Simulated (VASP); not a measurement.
A run of VASP 6.6.1 is set up as follows.

File POSCAR:

```
Li
1.0
   -1.7384390429      1.7384390429      1.7384390429
    1.7384390429     -1.7384390429      1.7384390429
    1.7384390429      1.7384390429     -1.7384390429
Li
1
Direct
    0.0000000000      0.0000000000      0.0000000000
```

File INCAR.step1:

```
PREC     = Accurate       # precision mode
ENCUT    = 520            # plane-wave cutoff, eV
ISMEAR   = -1             # smearing method
SIGMA    = 0.08           # smearing width, eV
LREAL    = False          # projectors in reciprocal space
LASPH    = True           # aspherical terms in the spheres
NELM     = 80             # most SCF steps
NBANDS   = 8              # bands
GGA      = PE             # functional
ALGO     = Normal         # electronic algorithm
EDIFF    = 1E-4           # SCF threshold, eV
LWAVE    = True           # write WAVECAR
LCHARG   = False          # write CHGCAR
```

INCAR.step2

```
PREC     = Accurate       # precision mode
ENCUT    = 520            # plane-wave cutoff, eV
EDIFF    = 1E-6           # SCF threshold, eV
ISMEAR   = -1             # smearing method
SIGMA    = 0.08           # smearing width, eV
LREAL    = False          # projectors in reciprocal space
LASPH    = True           # aspherical terms in the spheres
NELM     = 80             # most SCF steps
ALGO     = Normal         # electronic algorithm
ISIF     = 2              # what is computed and relaxed
LWAVE    = False          # write WAVECAR
LCHARG   = False          # write CHGCAR
METAGGA  = R2SCAN         # meta-GGA
LMIXTAU  = True         
NBANDS   = 8              # bands
ISTART   = 1
```

The input KPOINTS:

```
Automatic mesh
0
Gamma
  20 20 20
```

Potentials or basis: VASP PAW PBE potentials, release 64 (Li_sv).

Command:

```console
$ cat potpaw_PBE.64/Li_sv/POTCAR > POTCAR
$ cp INCAR.step1 INCAR
$ mpirun -np 1 vasp_std > vasp.out
$ cp INCAR.step2 INCAR
$ mpirun -np 1 vasp_std > vasp.out
```

Estimate the band gap on the k mesh.

none (metal or under the smearing width).

Run time: the r2SCAN single point behind this took 75 s of wall time on one MPI rank of Intel Xeon 6975P-C (Granite Rapids). The host was shared with other jobs.
